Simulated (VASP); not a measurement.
## CaF2 (Fm-3m): a series in a change of volume

How do the elastic response and the band edges of CaF2 follow a change of volume?

Calculated with VASP 6.6.1; LDA; plane waves and PAW (Ca_sv, F), in the first sound run; inputs show where later runs differ.

This is a report of a sequence of runs, with most program output left out.

## Step 1: Set-up

The structure is cubic, space group Fm-3m (No. 225). Conventional cell: a = 5.463 Å, b = 5.463 Å, c = 5.463 Å, α = 90.00°, β = 90.00°, γ = 90.00°. Nearest to Ca lie 8 F at 2.37 Å. Nearest to F lie 4 Ca at 2.37 Å. Farther neighbours and most contacts between anions are not listed.

## Step 2: Relax the crystal, LDA

The series starts from the cell that this level prefers, so that zero strain is near zero stress.

This step took 2 runs in a row; the last is shown.

Level: LDA; plane waves and PAW (Ca_sv, F).

INCAR

```
SYSTEM = CaF2
PREC = Accurate
ENCUT = 600
EDIFF = 1E-07
NELM = 120
ISMEAR = 0
SIGMA = 0.02
LREAL = .FALSE.
ALGO = Normal
GGA = CA
NBANDS = 18
LASPH = .TRUE.
LORBIT = 11
LWAVE = .FALSE.
LCHARG = .FALSE.
KPAR = 16
IBRION = 2
NSW = 40
ISIF = 3
EDIFFG = -0.005
POTIM = 0.4
```

POSCAR

```
CaF2
1.0
    0.0000000000      2.6664375627      2.6664375627
    2.6664375627      0.0000000000      2.6664375627
    2.6664375627      2.6664375627      0.0000000000
Ca F
1 2
Direct
    0.0000000000      0.0000000000      0.0000000000
    0.2500000000      0.2500000000      0.2500000000
    0.7500000000      0.7500000000      0.7500000000
```

KPOINTS

```
Automatic mesh
0
Gamma
10 10 10
0 0 0
```

The projector-augmented-wave data sets are Ca_sv and F (LDA family, release 64).

Run with:

```bash
> mpirun -np 16 vasp_std
```

Elapsed: 7 s, on 16 MPI ranks of Intel Xeon 6975P-C (Granite Rapids), shared host; peak memory 3.1 GiB.

Numbers from this step:

| Property | Result |
| --- | --- |
| energy(sigma→0) of the program | -19.0118 eV |
| stress, compression positive | xx, yy, zz 0.02, 0.02, 0.02 GPa |
| volume | 37.939 Å³ |
| ionic steps | 2 |

## Step 3: Relax at fixed volume, LDA

One member in full: the volume is scaled by 0.94, and shape and atoms relax at that volume.

Level: LDA; plane waves and PAW (Ca_sv, F).

Changes to INCAR since step 2:

```diff
@@ -15,7 +15,7 @@
 LCHARG = .FALSE.
-KPAR = 16
+KPAR = 4
 IBRION = 2
 NSW = 40
-ISIF = 3
-EDIFFG = -0.005
+ISIF = 4
+EDIFFG = -0.004
 POTIM = 0.4
```

POSCAR

```
CaF2
1.0
    0.0000000000      2.6125248809      2.6125248809
    2.6125248809      0.0000000000      2.6125248809
    2.6125248809      2.6125248809      0.0000000000
Ca F
1 2
Direct
    0.0000000000      0.0000000000      0.0000000000
    0.2500000000      0.2500000000      0.2500000000
    0.7500000000      0.7500000000      0.7500000000
```

KPOINTS is that of step 2.

Run with:

```bash
> mpirun -np 4 vasp_std
```

Elapsed: 7.8 s, on 4 MPI ranks; peak memory 0.66 GiB.

Read from the output:

```
energy(sigma→0) of the program : -18.9553 eV
stress, compression positive   : xx, yy, zz 7.35, 7.35, 7.35 GPa
ionic steps                    : 1
```

## Step 4: Dielectric response, LDA

Linear response gives the dielectric tensors, Born charges and zone-centre modes.

Level: LDA; plane waves and PAW (Ca_sv, F).

INCAR

```
SYSTEM = CaF2
PREC = Accurate
ENCUT = 600
EDIFF = 1E-08
NELM = 120
ISMEAR = 0
SIGMA = 0.02
LREAL = .FALSE.
ALGO = Normal
GGA = CA
NBANDS = 18
LASPH = .TRUE.
LWAVE = .FALSE.
LCHARG = .FALSE.
KPAR = 4
LEPSILON = .TRUE.
IBRION = 8
NSW = 1
```

POSCAR is that of step 3.

KPOINTS

```
Automatic mesh
0
Gamma
7 7 7
0 0 0
```

Run with:

```bash
> mpirun -np 4 vasp_std
```

Elapsed: 1.9 min, on 4 MPI ranks; peak memory 1.3 GiB.

Numbers from this step:

- ε∞, diagonal: 2.40, 2.40, 2.40

## Step 5: Gap at another level, r2SCAN

The gap is read on the mesh at a level that opens it further.

Level: r2SCAN; plane waves and PAW (Ca_sv, F).

INCAR

```
SYSTEM = CaF2
PREC = Accurate
ENCUT = 600
EDIFF = 1E-06
NELM = 100
ISMEAR = 0
SIGMA = 0.02
LREAL = .FALSE.
ALGO = Normal
METAGGA = R2SCAN
LASPH = .TRUE.
NBANDS = 16
LWAVE = .FALSE.
LCHARG = .FALSE.
KPAR = 4
```

POSCAR is that of step 4.

KPOINTS

```
Automatic mesh
0
Gamma
8 8 8
0 0 0
```

Run with:

```bash
> mpirun -np 4 vasp_std
```

Elapsed: 19 s, on 4 MPI ranks; peak memory 0.68 GiB.

Read from the output:

```
energy(sigma→0) of the program : -113.2518 eV
stress, compression positive   : xx, yy, zz 15.12, 15.12, 15.12 GPa
```

The run ends at a pressure of 15.12 GPa.

## Step 6: Gap at another level, TB-mBJ

Level: TB-mBJ; plane waves and PAW (Ca_sv, F).

TB-mBJ has no energy functional, so the total energy, stress and pressure in this output mean nothing.

Changes to INCAR since step 5:

```diff
@@ -4,3 +4,3 @@
 EDIFF = 1E-06
-NELM = 100
+NELM = 150
 ISMEAR = 0
@@ -9,3 +9,3 @@
 ALGO = Normal
-METAGGA = R2SCAN
+METAGGA = MBJ
 LASPH = .TRUE.
```

POSCAR is that of step 5.

KPOINTS is that of step 5.

Run with:

```bash
> mpirun -np 4 vasp_std
```

The job ended after 32 s (4 MPI ranks; peak memory 0.7 GiB).

## Step 7: Gap at another level, HSE06

Level: HSE06; plane waves and PAW (Ca_sv, F).

INCAR

```
SYSTEM = CaF2
PREC = Accurate
ENCUT = 600
EDIFF = 1E-05
NELM = 100
ISMEAR = 0
SIGMA = 0.02
LREAL = .FALSE.
ALGO = Normal
LHFCALC = .TRUE.
AEXX = 0.25
GGA = PE
HFSCREEN = 0.2
LASPH = .TRUE.
NBANDS = 16
PRECFOCK = Fast
LWAVE = .FALSE.
LCHARG = .FALSE.
KPAR = 4
```

POSCAR is that of step 6.

KPOINTS

```
Automatic mesh
0
Gamma
5 5 5
0 0 0
```

Run with:

```bash
> mpirun -np 4 vasp_std
```

Run time: 2 min. Hardware: 4 MPI ranks; peak memory 1 GiB; 5.5 min of CPU time.

Numbers from this step:

- energy(sigma→0) of the program: -20.3370 eV

## Step 8: The table

Hybrid runs start from orbitals of a short LDA run, not shown.

Runs beyond LDA use the data sets made with LDA; this shifts their levels slightly, and their total energies have another zero (at TB-mBJ, which has no energy functional, they mean nothing).

The other members went through these steps as far as the tables show, with the same cutoff and, step by step, the same mesh; 38 runs are not shown. The session took 2.2 core hours (wall time by ranks) on a shared machine.

The dielectric columns come from linear-response runs at LDA, run where the gap exceeds a picked 1.2 eV, on a mesh of 7×7×7.

```
volume over the relaxed volume  volume (Å³/atom)  pressure (GPa)  energy above the unstrained row (meV/atom)  gap on the mesh, LDA (eV)  ε∞ (mean)  static ε (mean)  largest Born charge, mean of the diagonal (e)  lowest optical mode (cm⁻¹)  highest mode without LO–TO splitting (cm⁻¹)
                         0.940            11.887           7.352                                      18.844                      7.718      2.404            6.153                                          2.395                     329.215                                      377.601
                         0.960            12.140           4.638                                       8.623                      7.584      2.388            6.411                                          2.389                     313.646                                      365.024
                         0.980            12.393           2.213                                       2.494                      7.455      2.374            6.710                                          2.383                     298.222                                      352.301
                             1            12.646           0.004                                       0.000                      7.330      2.360            7.037                                          2.377                     283.260                                      339.187
                         1.020            12.899          -1.937                                       0.802                      7.210      2.346            7.422                                          2.372                     268.559                                      327.234
                         1.040            13.152          -3.672                                       4.558                      7.093      2.333            7.832                                          2.368                     255.236                                      318.061
                         1.060            13.405          -5.224                                      10.865                      6.980      2.321            8.337                                          2.363                     241.043                                      306.499
```

A cubic of the pressure in ln(V/V₀) through all rows has the slope −B at V₀: B = 103 GPa, and its curvature gives B′ = 4.6.

Gaps at r2SCAN, read on its mesh alone:

```
volume over the relaxed volume  gap (eV)
                         0.940     8.764
                         0.960     8.629
                         0.980     8.497
                             1     8.370
                         1.020     8.249
                         1.040     8.132
                         1.060     8.017
```

Gaps at TB-mBJ, read on its mesh alone:

```
volume over the relaxed volume  gap (eV)
                         0.940    10.803
                         0.960    10.725
                         0.980    10.643
                             1    10.560
                         1.020    10.480
                         1.040    10.395
                         1.060    10.315
```

Gaps at HSE06, read on its mesh alone, with one row partly withheld:

```
volume over the relaxed volume  gap (eV)
                         0.940    10.311
                         0.960    10.165
                         0.980    10.023
                             1     9.886
                         1.020     9.753
                         1.040         ?
                         1.060     9.501
```

## Step 9: A fit to the known rows

The quantity to fit is the gap at HSE06: 10.311, 10.165, 10.023, 9.886, 9.753, 9.501 eV in the rows shown.

Fitting a parabola to the 6 known rows (u: logarithm of the volume ratio) gives E = 2.230 u² − 6.741 u + 9.886 in eV; the residuals are 1.7e-4 eV r.m.s.

At u = 0.03922 this predicts 9.6248 eV.

## Step 10: Prediction against calculation

The calculation gives 9.6249 eV, so the prediction is 0.0001 eV too low.

## Step 11: What came out

```
bulk modulus                       : 103 GPa
gap of the unstrained cell, r2SCAN : 8.37 eV
gap of the unstrained cell, TB-mBJ : 10.56 eV
gap of the unstrained cell, HSE06  : 9.89 eV
dE/d ln V of the gap, HSE06        : -6.74 eV
error of the predicted row         : -0.1 meV
```

In words: The slope of the energy gives 0.49 GPa at the relaxed volume where the pressure column has 0.00 GPa, a mark of the finite basis. The electronic dielectric constant goes from 2.40 at 0.94 to 2.32 at 1.06 of the relaxed volume; d ln / d ln V = -0.29. The static dielectric constant goes from 6.15 at 0.94 to 8.34 at 1.06 of the relaxed volume; d ln / d ln V = 2.52. The highest mode without LO–TO splitting (cm⁻¹) goes from 378 at 0.94 to 306 at 1.06 of the relaxed volume; d ln / d ln V = -1.74; the highest mode need not be the same one at all volumes. r2SCAN opens gaps somewhat over GGA but leaves them below measured values as a rule. TB-mBJ is a potential fitted for gaps; it has no energy functional, so its total energies and forces mean nothing, and its bands tend to come out too narrow. HSE06 ran on a coarser mesh than the semilocal levels. Temperature, zero-point motion and excitons are left out.

[Lines on the potential files, build, host, timing and source positions are cut from VASP's logs without a mark.]

[Logs are printed without paths, hosts, clocks, repeated set-up lines and the standing remarks that a program may print on its own settings, such as how far it seeks lower states.]

[Hosts, paths, dates, database ids (printed as entryN), source tags and the programs' standing remarks are cut or masked in the printed files.]

[In band tables of VASP the shares of atoms and orbitals are scaled to a sum of 1 inside the atoms' spheres.]
